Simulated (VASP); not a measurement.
# RbLuO2 (R-3m) in VASP: notebook, part 3 of 3

VASP 6.6.1.

### 5 Electric field gradients, PBEsol (15.82 Å³/atom)

This run uses another cell than the first one, of 15.82 Å³/atom.

The input, INCAR:

```
SYSTEM = RbLuO2
ALGO = Normal
EDIFF = 1E-8
ENCUT = 520
GGA = PS
ISIF = 2
ISMEAR = -1
LASPH = .True.
LCHARG = .False.
LEFG = .True.
LREAL = .False.
LWAVE = .False.
NBANDS = 31
NELM = 60
PREC = Accurate
SIGMA = 0.03
```

The input, KPOINTS:

```
k-points
0
Gamma
  10 10 10
  0 0 0
```

The input, POSCAR:

```
RbLuO2
1.0
    1.6943151215      0.9782132915      6.3619809108
   -1.6943151215      0.9782132915      6.3619809108
    0.0000000000     -1.9564265829      6.3619809108
Rb Lu O
1 1 2
Direct
    0.0000000000      0.0000000000      0.0000000000
    0.5000000000      0.5000000000      0.5000000000
    0.2230000000      0.2230000000      0.2230000000
    0.7770000000      0.7770000000      0.7770000000
```

Potentials or basis: VASP PAW PBE potentials, release 64 (Rb_sv, Lu, O).

Command:

```
cat potpaw_PBE.64/Rb_sv/POTCAR potpaw_PBE.64/Lu/POTCAR potpaw_PBE.64/O/POTCAR > POTCAR
mpirun -np 1 vasp_std > vasp.out
```

OUTCAR:

```text
SYSTEM = RbLuO2
   EDIFF = 1E-8
   ENCUT = 520
   GGA = PS
   ISIF = 2
   ISMEAR = -1
   LASPH = .True.
   LREAL = .False.
   NELM = 60
   PREC = Accurate

 ion  position               nearest neighbor table
   1  0.000  0.000  0.000-   4 2.87   3 2.87   4 2.87   4 2.87   3 2.87   3 2.87   2 3.73   2 3.73
                             2 3.73   2 3.73   2 3.73   2 3.73
   2  0.500  0.500  0.500-   3 2.23   4 2.23   3 2.23   3 2.23   4 2.23   4 2.23   1 3.73   1 3.73
                             1 3.73   1 3.73   1 3.73   1 3.73
   3  0.223  0.223  0.223-   2 2.23   2 2.23   2 2.23   1 2.87   1 2.87   1 2.87
   4  0.777  0.777  0.777-   2 2.23   2 2.23   2 2.23   1 2.87   1 2.87   1 2.87

  LATTYP: Found a trigonal (rhomboedric) cell.
 ALAT       =     6.6560052647
 COS(alpha) =     0.8704041616

  Lattice vectors:

 A1 = (   1.6943151215,   0.9782132915,   6.3619809108)
 A2 = (  -1.6943151215,   0.9782132915,   6.3619809108)
 A3 = (   0.0000000000,  -1.9564265829,   6.3619809108)

Analysis of symmetry for initial positions (statically):
=====================================================================
 Subroutine PRICEL returns:
 Original cell was already a primitive cell.

 Routine SETGRP: Setting up the symmetry group for a
[... 1021 lines left out ...]
      0.00000      0.00000     14.82978         0.000000     -0.000000     -0.661059
 -----------------------------------------------------------------------------------
    total drift:                                0.000000      0.000000      0.000000

  FREE ENERGIE OF THE ION-ELECTRON SYSTEM (eV)
  ---------------------------------------------------
  free  energy   TOTEN  =       -27.3146851079 eV

  energy  without entropy=      -27.3146851079  energy(sigma->0) =      -27.31468511

 Electric field gradients (V/A^2)
---------------------------------------------------------------------
 ion       V_xx      V_yy      V_zz      V_xy      V_xz      V_yz
---------------------------------------------------------------------
   1      57.074    57.074  -114.148    -0.000    -0.000    -0.000
   2    -112.259  -112.259   224.518    -0.000    -0.000    -0.000
   3       0.421     0.421    -0.841    -0.000    -0.000    -0.000
   4       0.421     0.421    -0.841     0.000     0.000    -0.000
---------------------------------------------------------------------

 Electric field gradients after diagonalization (V/A^2)
 (convention: |V_zz| > |V_xx| > |V_yy|)
----------------------------------------------------------------------
 ion       V_xx      V_yy      V_zz     asymmetry (V_yy - V_xx)/ V_zz
----------------------------------------------------------------------
   1      57.074    57.074  -114.148       0.000
   2    -112.259  -112.259   224.518       0.000
   3       0.421     0.421    -0.841       0.000
   4       0.421     0.421    -0.841       0.000
----------------------------------------------------------------------

           NMR quadrupolar parameters

 Cq : quadrupolar parameter    Cq=e*Q*V_zz/h
 eta: asymmetry parameters     (V_yy - V_xx)/ V_zz
 Q  : nuclear electric quadrupole moment in mb (millibarn)
----------------------------------------------------------------------
 ion       Cq(MHz)       eta       Q (mb)
----------------------------------------------------------------------
   1      -0.276       0.000       1.000
   2       0.543       0.000       1.000
   3      -0.002       0.000       1.000
   4      -0.002       0.000       1.000
----------------------------------------------------------------------
```

stdout:

```text
POSCAR found type information on POSCAR RbLuO
 POSCAR found :  3 types and       4 ions
 scaLAPACK will be used
 -----------------------------------------------------------------------------
|                                                                             |
|                                                                             |
|     You enforced a specific xc type in the INCAR file but a different       |
|     I HOPE YOU KNOW WHAT YOU ARE DOING!                                     |
|                                                                             |
 -----------------------------------------------------------------------------

 LDA part: xc-table for (Slater+PW92), standard interpolation
 POSCAR, INCAR and KPOINTS ok, starting setup
 FFT: planning ... GRIDC
 FFT: planning ... GRID_SOFT
 FFT: planning ... GRID
 WAVECAR not read
 entering main loop
ion   1

ion   2

ion   3

ion   4
```

It took 35 min on 1 thread of AMD EPYC 9755, shared host; peak memory 0.48 GiB.

Results:

```
Free energy                             : -27.3147 eV
Pressure                                : 2.8 GPa
Largest force                           : 0.661 eV/Å
Band gap on the k mesh                  : 3.09 eV (least direct gap 3.29 eV)
Largest electric field gradient by atom : Rb -114.1; Lu +224.5; O -0.8 V/Å²
```

Forces in eV/Å, atoms in the order of the input:
```
Rb   0.000  0.000  0.000
Lu   0.000  0.000  0.000
O    0.000  0.000  0.661
O    0.000  0.000 -0.661
```

Stress tensor (GPa, compression positive):
```
2.34 0.00 0.00
0.00 2.34 0.00
0.00 0.00 3.69
```

Electric field gradients, principal values (V/Å²):
```
atom     least    middle  greatest (by size)
1 Rb    57.074    57.074            -114.148
2 Lu  -112.259  -112.259             224.518
 3 O     0.421     0.421              -0.841
 4 O     0.421     0.421              -0.841
```

Caveat: without QUAD_EFG the Cq values of the log hold for a quadrupole moment of 1 mb, not for the nuclei; the PAW data sets were made with another functional, which shifts forces and pressure a little; spin-orbit coupling is left out, which moves the levels of the heavy elements. A k mesh can miss the band edges.

### 6 The runs side by side

| cell | gap on the mesh (eV) | pressure (GPa) | largest force (eV/Å) |
| --- | --- | --- | --- |
| a = 6.766 Å, angles 29.5°, 4 atoms | 3.11 | -2.5 | 0.31 |
| a = 6.588 Å, angles 29.5°, 4 atoms | 2.99 | 6.7 | 0.91 |
| a = 6.656 Å, angles 29.5°, 4 atoms | 3.09 | 2.8 | 0.66 |

Alike in all rows: task electric field gradients; level PBEsol; potentials or basis VASP PAW PBE potentials, release 64 (Rb_sv, Lu, O); no spin polarisation; k mesh 10 × 10 × 10; cutoff (eV) 520; smearing fermi-dirac 0.03 eV.

Caveats: the PAW data sets were made with another functional, which shifts forces and pressure a little; spin-orbit coupling is left out, which moves the levels of the heavy elements; the cell stands under pressure (at least some runs).

Absolute energies hang on the potentials; compare differences alone.
